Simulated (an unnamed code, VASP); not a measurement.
# SnAs in two plane-wave programs

One calculation is typed for both programs; each brings its own data sets and cutoff. How far apart do they land?

Calculated with the unnamed code; plane waves, with VASP 6.6.1 beside it; relaxation of cell and atoms at LDA.

The database entry behind the starting cell differs from later determinations by our own check (an axis about 0.7 % short against later determinations), so it need not match the best structure at ambient conditions.

## 1. The starting structure

It takes space group Fm-3m (No. 225, cubic). Conventional cell: a = 5.681 Å, b = 5.681 Å, c = 5.681 Å, α = 90.00°, β = 90.00°, γ = 90.00°. Nearest to Sn lie 6 As at 2.84 Å. Nearest to As lie 6 Sn at 2.84 Å. Farther neighbours are not listed.

## 2. The unnamed code: relaxation of cell and atoms, LDA

The unnamed code runs on its default PAW (the set named soft_2) files.

The relaxed volume is the usual yardstick between codes: its relative difference is about their pressure difference at one cell divided by the bulk modulus.

Contents of input.yaml:

```yaml
crystal:
  lattice:
    - [0.0, 2.8405, 2.8405]
    - [2.8405, 0.0, 2.8405]
    - [2.8405, 2.8405, 0.0]
  atoms:
    - { symbol: Sn, position: [0.0, 0.0, 0.0] }
    - { symbol: As, position: [0.5, 0.5, 0.5] }
hamiltonian:
  xc: lda
  pseudopotentials: { kind: paw }
kpoints:
  mp_grid: { grid: [6, 6, 6] }
scf:
  occupations: { method: gaussian, width: 0.03 }
relax:
  f_tol: 0.01
  max_steps: 60
  cell: { stress_tol: 0.05 }
output:
  forces: true
  stress: true
```

Started as:

```bash
dft run input.yaml --threads 4 --pin off --max-ram 9216MiB --backend cpu --events-out ev --progress --plain --runs-dir out
```

Numbers of over 12 decimals in the logs are rounded to 6 here.

The program printed:

```text
Engine: dft, x86_64-unknown-linux-gnu
Pseudopotentials: kind: paw
Pseudopotential: Sn, paw, valence charge 14, recommended cutoff 420 eV (normal), Sn.paw
Pseudopotential: As, paw, valence charge 15, recommended cutoff 420 eV (normal), As.paw
Functional definition: SPW92
  exchange = slater_x
  correlation = pw_c
Crystal: 2 atoms, lattice volume = 45.837 Å³
Basis set: ecut = 420 eV, 893 PW (Γ)
Bands: 19, of which v1, the nominal top of the filled ones, is band 15 counted from 1 (14 counted from 0)
Symmetry: 48 space group operations
Space group: Fm-3m (ITA 225), of the structure as read, at distance tolerance 3.6e-5 Å
k-points: 16 of 216
Non-local potential: Sn, projectors of the file, l = 0: 2, l = 1: 2, l = 2: 2, l = 3: 2
Non-local potential: As, projectors of the file, l = 0: 2, l = 1: 2, l = 2: 3, l = 3: 1
PAW form: soft (Blöchl's): semilocal exchange-correlation on the pseudo side does not see the compensation charge
PAW frozen core: Sn, regenerated for the run's functional, and the local potential with it (the file was generated under x = pbe(κ = 0.804, μ = 0.219515), c = pbe(β = 0.066725))
PAW frozen core: As, regenerated for the run's functional, and the local potential with it (the file was generated under x = pbe(κ = 0.804, μ = 0.219515), c = pbe(β = 0.066725))
PAW one-centre angular grid: Sn, 590 points (default); XC on 64 Gauss nodes
PAW one-centre angular grid: As, 590 points (default); XC on 64 Gauss nodes
Initial density: superposition of atomic densities (neutral atoms: chi_scale 0, normalization atom), corrected by the library's trained network
Initial wavefunctions: pseudopotential atomic-orbital guess
Functional: x = slater, c = lda
SCF iter   1: F=—  HF=-10653.345315 eV  |F-HF|=—  |Δ(HF+E_count)|=         —  Δρ=5.70e-3  dr2=7.96e-3  ethr=1.77e-3  ⟨swp⟩=6.2  Hψ=1497  notcnv=0
preconditioner: auto → none  [insulator: Δε(μ)=0.137 eV  Ē_g=18.396 eV  σ=0.030 eV  W_gap=0.92  n_scr=14 (ndim 8)  ℏωp=23.9 eV  f_vac=0.000  D(μ)=1.61/eV (n_scr^D=14)  ε∞_Penn≈2.7]
SCF iter   2: F=—  HF=-10653.340536 eV  |F-HF|=—  |Δ(HF+E_count)|=   4.78e-3  Δρ=2.41e-3  dr2=1.23e-3  ethr=2.75e-5  ⟨swp⟩=2.9  Hψ=710  notcnv=0  defer=6
SCF iter   3: F=—  HF=-10653.340165 eV  |F-HF|=—  |Δ(HF+E_count)|=   3.70e-4  Δρ=4.31e-4  dr2=1.55e-4  ethr=4.25e-6  ⟨swp⟩=2.0  Hψ=483  notcnv=0  defer=6
SCF iter   4: F=—  HF=-10653.340096 eV  |F-HF|=—  |Δ(HF+E_count)|=   6.89e-5  Δρ=1.52e-4  dr2=5.86e-6  ethr=5.33e-7  ⟨swp⟩=2.1  Hψ=517  notcnv=0  defer=6
SCF iter   5: F=—  HF=-10653.340096 eV  |F-HF|=—  |Δ(HF+E_count)|=   2.71e-8  Δρ=3.35e-5  dr2=3.43e-7  ethr=2.02e-8  ⟨swp⟩=2.0  Hψ=449  notcnv=0  defer=6
SCF iter   6: F=-10653.340096 eV  HF=-10653.340096 eV  |F-HF|=3.97e-9  |Δ(HF+E_count)|=   1.20e-7  Δρ=7.10e-6  dr2=1.16e-8  ethr=3.45e-10  ⟨swp⟩=4.5  Hψ=999  notcnv=0
SCF 1 converged in 6 iterations: F = -10653.340096 eV  dr2 = 1.16e-8
  greatest PAW one-centre occupation: 0.999 electrons in one spin orbital (limit 2), on the As atom at site 1 (counted from 0), in its partial waves of l = 2
relax step   1: F+E_penalty+E_count = -10653.34009636 eV  Δ(F+E_penalty+E_count) = +0.000e0 eV  max|allowed force component| = 7.626e-30 eV/Å  Δτ_max = 0.0000 Å  P = -0.744 GPa  Ω = 45.837 Å³  (6 SCF iters, dr2 threshold 1.00e-7 eV, accepted)
[...]
relax step   2: F+E_penalty+E_count = -10653.34028825 eV  Δ(F+E_penalty+E_count) = -1.919e-4 eV  max|allowed force component| = 3.155e-30 eV/Å  Δτ_max = 0.0000 Å  P = +0.783 GPa  Ω = 44.947 Å³  energy of the carried Pulay correction = +2.204e-4 eV  (4 SCF iters, dr2 threshold 2.00e-7 eV, rejected (line search))
[...]
relax step   3: F+E_penalty+E_count = -10653.34124905 eV  Δ(F+E_penalty+E_count) = -1.153e-3 eV  max|allowed force component| = 2.892e-30 eV/Å  Δτ_max = 0.0000 Å  P = -0.014 GPa  Ω = 45.399 Å³  energy of the carried Pulay correction = +1.079e-4 eV  (6 SCF iters, accepted)
[...]
relax step   4: F+E_penalty+E_count = -10653.34113168 eV  Δ(F+E_penalty+E_count) = +1.174e-4 eV  max|allowed force component| = 2.071e-30 eV/Å  Δτ_max = 0.0000 Å  P = -0.014 GPa  Ω = 45.399 Å³  stress off target by 1.37e-2 GPa  SCF on the basis re-selected at this cell (its energy is not comparable with the rows above)  (5 SCF iters)
basis re-selected at this cell: Δ(F+E_penalty+E_count) = +1.174e-4 eV, ΔP = +0.000 GPa vs the last step (what re-selecting the basis moved, of the pressure what is left beyond the Pulay correction that the steps carried, after the strain that the cell walked since its last selection, with what the two solves' SCF thresholds leave and, on support functions, any second-order correction that the steps lacked; it is no m [...]
SCF converged after 5 iterations
Free energy (F): -10653.341132 eV
Harris-Foulkes:  -10653.341132 eV  (|F-HF|=1.82e-12)
Internal energy: -10653.340409 eV  (E = F + TS)
E sigma→0 (E₀):  -10653.340770 eV
Entropy (-TS):   -0.000723 eV (-0.361 meV/atom)
Fermi energy:    11.030457 eV
--- Per-component energies (eV) ---
  E_band       = -293.997291
  E_kinetic    = 292.808271
  E_local      = -2437.824602  (includes V_loc(G=0)·N_el)
  E_nonlocal   = -693.175163
  E_hartree    = 1425.928222
  E_xc         = -458.960905
  E_vxc        = -179.454891  (∫ρ·V_xc dr)
  E_paw        = -5748.590481  (= ΣΔE_a)
  E_vpaw       = -128.207344  (= ΣTr[D̂ρ^β])
  E_aug_tail   = 0.000007  (compensation charges beyond the density's cutoff)
  E_ewald      = -3036.025887
  E_core_change = 2.500128  (= ΣΔE_core)
  E_smearing   = -0.000723  (= −TS)
  E_closure    = 0.000000  (closes the sum)
  Σ components = -10653.341132   (vs F -10653.341132, Δ=0.00e0)
--- Forces (eV/Å), atoms counted from 1 ---
  atom   1  Sn     0.00000000    -0.00000000     0.00000000
  atom   2  As     0.00000000    -0.00000000     0.00000000
  max |Σ_I F_I| component: 4.80e-30 eV/Å
--- Stress (GPa, compression-positive) ---
       -0.013690      -0.000000      -0.000000
        0.000000      -0.013690      -0.000000
       -0.000000      -0.000000      -0.013690
  P = ⅓ Tr σ = -0.0137 GPa (-0.137 kbar)
--- Relaxed structure (3 steps of the walk, 2 accepted, 1 SCFs on fresh bases) ---
  F+E_penalty+E_count = -10653.34113168 eV   max|allowed force component| = 2.071e-30 eV/Å   (the final SCF, on the basis selected at the relaxed cell)
  cell:  # Å, volume = 45.3989 Å³
    - [0, 2.831426, 2.831426]
    - [2.831426, 0, 2.831426]
    - [2.831426, 2.831426, 0]
  atoms:
    - { symbol: Sn, position: [0, 0, 0] }
    - { symbol: As, position: [0.5, 0.5, 0.5] }
```

The job ended after 2.7 s (4 threads of AMD EPYC 7R43, shared host; peak memory 0.36 GiB; 5.9 s of CPU time).

## 3. VASP: relaxation of cell and atoms, LDA

The same cell, functional (in two slightly different forms), mesh and smearing now go to VASP, with its own data sets and cutoff.

Lines of VASP's logs that name or quote its potential files are left out.

Contents of INCAR:

```
SYSTEM = SnAs
PREC = Accurate
ENCUT = 450
EDIFF = 1E-06
NELM = 100
ISMEAR = 0
SIGMA = 0.03
LREAL = .FALSE.
ALGO = Normal
GGA = CA
LORBIT = 11
LWAVE = .FALSE.
LCHARG = .FALSE.
KPAR = 2
IBRION = 2
NSW = 50
ISIF = 3
EDIFFG = -0.01
```

Contents of POSCAR:

```
SnAs
1.0
    0.0000000000      2.8405000000      2.8405000000
    2.8405000000      0.0000000000      2.8405000000
    2.8405000000      2.8405000000      0.0000000000
Sn As
1 1
Direct
    0.0000000000      0.0000000000      0.0000000000
    0.5000000000      0.5000000000      0.5000000000
```

Contents of KPOINTS:

```
Automatic mesh
0
Gamma
6 6 6
0 0 0
```

Potentials, in the order of the species: Sn_d and As (LDA family, release 64).

Started as:

```bash
mpirun -np 2 vasp_std
```

The program printed:

```text
[banner, memory and clock lines left out]
running    2 mpi-ranks, on    1 nodes
 distrk:  each k-point on    1 cores,    2 groups
 distr:  one band on    1 cores,    1 groups

 POSCAR found type information on POSCAR SnAs
 POSCAR found :  2 types and       2 ions
 LDA part: xc-table for (Slater(with rela. corr.)+CA(PZ))
 , standard interpolation
 POSCAR, INCAR and KPOINTS ok, starting setup
 FFT: planning ... GRIDC
 FFT: planning ... GRID_SOFT
 FFT: planning ... GRID
 WAVECAR not read
 entering main loop
       N       E                     dE             d eps       ncg     rms          rms(c)
DAV:   1     0.113982603807E+03    0.11398E+03   -0.86922E+03   421   0.162E+03
DAV:   2    -0.113128176888E+01   -0.11511E+03   -0.11226E+03   436   0.377E+02
DAV:   3    -0.993056905780E+01   -0.87993E+01   -0.86193E+01   531   0.974E+01
DAV:   4    -0.101328402248E+02   -0.20227E+00   -0.20221E+00   471   0.166E+01
DAV:   5    -0.101394518305E+02   -0.66116E-02   -0.66115E-02   598   0.285E+00    0.288E+00
DAV:   6    -0.100336012905E+02    0.10585E+00   -0.20627E-01   588   0.504E+00    0.170E+00
DAV:   7    -0.100211321675E+02    0.12469E-01   -0.52290E-02   545   0.184E+00    0.522E-01
DAV:   8    -0.100194339978E+02    0.16982E-02   -0.47446E-03   506   0.871E-01    0.685E-02
DAV:   9    -0.100193740028E+02    0.59995E-04   -0.41606E-04   494   0.265E-01    0.621E-02
DAV:  10    -0.100193758153E+02   -0.18125E-05   -0.31007E-05   491   0.480E-02    0.314E-02
DAV:  11    -0.100193738113E+02    0.20040E-05   -0.89739E-06   545   0.329E-02    0.853E-03
DAV:  12    -0.100193738630E+02   -0.51698E-07   -0.14138E-06   264   0.165E-02
   1 F= -.10019374E+02 E0= -.10019013E+02  d E =-.100194E+02
 curvature:   0.00 expect dE= 0.000E+00 dE for cont linesearch  0.000E+00
 trial: gam= 0.00000 g(F)=  0.706E-60 g(S)=  0.185E-02 ort = 0.000E+00 (trialstep = 0.100E+01)
 search vector abs. value=  0.185E-02
 bond charge predicted
       N       E                     dE             d eps       ncg     rms          rms(c)
DAV:   1    -0.100410726520E+02   -0.21699E-01   -0.48075E-01   506   0.132E+01    0.803E-01
DAV:   2    -0.100239532000E+02    0.17119E-01   -0.30254E-02   501   0.365E+00    0.354E-01
DAV:   3    -0.100198380957E+02    0.41151E-02   -0.12068E-02   504   0.210E+00    0.524E-02
DAV:   4    -0.100197260307E+02    0.11207E-03   -0.44189E-04   466   0.264E-01    0.249E-02
DAV:   5    -0.100196802738E+02    0.45757E-04   -0.32690E-05   606   0.632E-02    0.597E-03
DAV:   6    -0.100196787539E+02    0.15200E-05   -0.42714E-06   456   0.392E-02    0.261E-03
DAV:   7    -0.100196786457E+02    0.10818E-06   -0.26431E-07   238   0.617E-03
   2 F= -.10019679E+02 E0= -.10019317E+02  d E =-.304783E-03
 trial-energy change:   -0.000305  1 .order   -0.000355   -0.001854    0.001144
 step:   0.5941(harm=  0.6184)  dis= 0.00000  next Energy=   -10.019914 (dE=-0.540E-03)
 bond charge predicted
       N       E                     dE             d eps       ncg     rms          rms(c)
DAV:   1    -0.100234231033E+02   -0.37443E-02   -0.80407E-02   506   0.550E+00    0.324E-01
DAV:   2    -0.100206254882E+02    0.27976E-02   -0.48626E-03   496   0.145E+00    0.144E-01
DAV:   3    -0.100199403162E+02    0.68517E-03   -0.20563E-03   520   0.862E-01    0.208E-02
DAV:   4    -0.100199219476E+02    0.18369E-04   -0.73878E-05   456   0.111E-01    0.987E-03
DAV:   5    -0.100199143787E+02    0.75689E-05   -0.54259E-06   590   0.256E-02    0.276E-03
DAV:   6    -0.100199140906E+02    0.28806E-06   -0.99422E-07   213   0.203E-02
   3 F= -.10019914E+02 E0= -.10019553E+02  d E =-.540228E-03
 curvature:  -0.31 expect dE=-0.726E-08 dE for cont linesearch -0.726E-08
 trial: gam= 0.00000 g(F)=  0.786E-61 g(S)=  0.236E-07 ort =-0.661E-05 (trialstep = 0.919E+00)
 search vector abs. value=  0.237E-07
 reached required accuracy - stopping structural energy minimisation
```

OUTCAR, selected parts (step 3):

```text
ion  position               nearest neighbor table
   1  0.000  0.000  0.000-   2 2.84   2 2.84   2 2.84   2 2.84   2 2.84   2 2.84
   2  0.500  0.500  0.500-   1 2.84   1 2.84   1 2.84   1 2.84   1 2.84   1 2.84

  LATTYP: Found a face centered cubic cell.
 ALAT       =     5.6810000000

 Subroutine GETGRP returns: Found 48 space group operations
 (whereof 48 operations were pure point group operations)

The static configuration has the point symmetry O_h .

 Found     16 irreducible k-points:

   k-points           NKPTS =     16   k-points in BZ     NKDIM =     16   number of bands    NBANDS=     13

   dimension x,y,z NGX =    28 NGY =   28 NGZ =   28
   dimension x,y,z NGXF=    56 NGYF=   56 NGZF=   56

   ENCUT  =  450.0 eV  33.07 Ry    5.75 a.u.   6.95  6.95  6.95*2*pi/ulx,y,z

   NELECT =      19.0000    total number of electrons

 k-points in reciprocal lattice and weights: Automatic mesh
   0.00000000  0.00000000  0.00000000       0.005
   0.16666667  0.00000000  0.00000000       0.037
   0.33333333  0.00000000  0.00000000       0.037
   0.50000000  0.00000000  0.00000000       0.019
   0.16666667  0.16666667  0.00000000       0.028
   0.33333333  0.16666667  0.00000000       0.111
   0.50000000  0.16666667  0.00000000       0.111
  -0.33333333  0.16666667  0.00000000       0.111
  -0.16666667  0.16666667  0.00000000       0.056
[...]
-0.33333333  0.33333333  0.16666667       0.111
  -0.33333333  0.50000000  0.16666667       0.056

 average (electrostatic) potential at core
       1 -99.5594       2 -50.7169

 E-fermi :   7.0256

 k-point     1 :       0.0000    0.0000    0.0000
  band No.  band energies     occupation
    ...
      6      -6.1600      2.00000
      7       4.6836      2.00000
      8       6.1308      2.00000
      9       6.1308      2.00000
     10       6.1308      2.00000
     11      12.8013      0.00000
     12      12.8013      0.00000
     13      12.8013      0.00000

 k-point     2 :       0.1667    0.0000    0.0000
  band No.  band energies     occupation
    ...
      5     -14.1982      2.00000
      6      -5.8194      2.00000
      7       2.6138      2.00000
      8       6.1781      2.00000
      9       6.1781      2.00000
     10       7.5056      0.00000
     11      11.2554      0.00000
     12      11.2554      0.00000
     13      11.4274      0.00000

 k-point     3 :       0.3333    0.0000    0.0000
  band No.  band energies     occupation
    ...
      5     -14.1852      2.00000
      6      -4.8657      2.00000
      7       0.0479      2.00000
      8       6.3976      2.00000
      9       6.3976      2.00000
     10       8.1008      0.00000
     11       9.4312      0.00000
     12       9.4312      0.00000
     13      10.1948      0.00000

  Total        0.0005707      0.0005707      0.0005707     -0.0000000     -0.0000000      0.0000000
  in kB        0.0200862      0.0200862      0.0200862     -0.0000000     -0.0000000      0.0000000
  external PRESSURE =       0.0200862 kB  Pullay stress =       0.0000000 kB

  energy-cutoff  :      450.00
  volume of cell :       45.52
      direct lattice vectors                 reciprocal lattice vectors
     0.000000000  2.833983398  2.833983398    -0.176430109  0.176430109  0.176430109
     2.833983398 -0.000000000  2.833983398     0.176430109 -0.176430109  0.176430109
     2.833983398  2.833983398  0.000000000     0.176430109  0.176430109 -0.176430109

 POSITION                                       TOTAL-FORCE (eV/Angst)
 -----------------------------------------------------------------------------------
      0.00000      0.00000      0.00000        -0.000000     -0.000000      0.000000
      2.83398      2.83398      2.83398         0.000000      0.000000     -0.000000
 -----------------------------------------------------------------------------------
    total drift:                               -0.000000      0.000000      0.000000

  FREE ENERGIE OF THE ION-ELECTRON SYSTEM (eV)
  ---------------------------------------------------
  free  energy   TOTEN  =       -10.0199140906 eV

  energy  without entropy=      -10.0191913671  energy(sigma->0) =      -10.01955273

 reached required accuracy - stopping structural energy minimisation

 total charge
# of ion       s       p       d       tot
------------------------------------------
    1        1.239   0.982  10.020  12.241
    2        1.265   1.469   0.037   2.770
--------------------------------------------------
tot          2.504   2.451  10.057  15.011

[... 3 further parts left out ...]
```

CONTCAR:

```
SnAs
   1.00000000000000
     0.0000000000000000    2.8339833983743410    2.8339833983743410
     2.8339833983743410   -0.0000000000000000    2.8339833983743410
     2.8339833983743410    2.8339833983743410    0.0000000000000000
  Sn              As
     1     1
Direct
     0.0000000000000000    0.0000000000000000    0.0000000000000000
     0.5000000000000000    0.5000000000000000    0.5000000000000000
```

## 4. Differences

Known differences besides the PAW data sets themselves: the two LDA forms differ slightly; both relaxations stop at a tolerance, which leaves soft axes loose, and VASP keeps its plane-wave basis; the data sets hold 29 valence electrons in the unnamed code (default PAW (the set named soft_2) files) and 19 in VASP; the cutoff is 420 eV in the unnamed code and 450 eV in VASP; the unnamed code makes its cores anew for this functional, VASP keeps those of its LDA data sets; the unnamed code adds a Pulay correction to the stress that steers its cell, VASP none. Total energies have different zeros and are not compared.

The two programs side by side:

```tsv
quantity	unnamed code	VASP	difference
volume (Å³)	45.40	45.52	-0.27 %
edge a after relaxation, in the typed setting (Å)	4.004	4.008	-0.09 %
```

The walks stopped with -0.01 GPa left in the unnamed code and 0.00 GPa in VASP; each walk ends within a tolerance, so the volume difference is uncertain by about these residues over the bulk modulus, most in soft cells.

## 5. Summary of results

- difference in volume (relaxation of cell and atoms, LDA): -0.27 %

In words: The difference in volume is -0.27 % (relaxation of cell and atoms, LDA), within the 1.2 % picked in this series as the mark of a large difference, as far as the stopping tolerances let one tell. Differences of this kind measure data sets and numerical settings, not the functional's error against experiment.

[Lines on the potential files, build, host, timing and source positions are cut from VASP's logs without a mark.]

[Logs are printed without paths, hosts, clocks, repeated set-up lines and the standing remarks that a program may print on its own settings, such as how far it seeks lower states.]

[Hosts, paths, dates, database ids (printed as entryN), source tags and the programs' standing remarks are cut or masked in the printed files.]
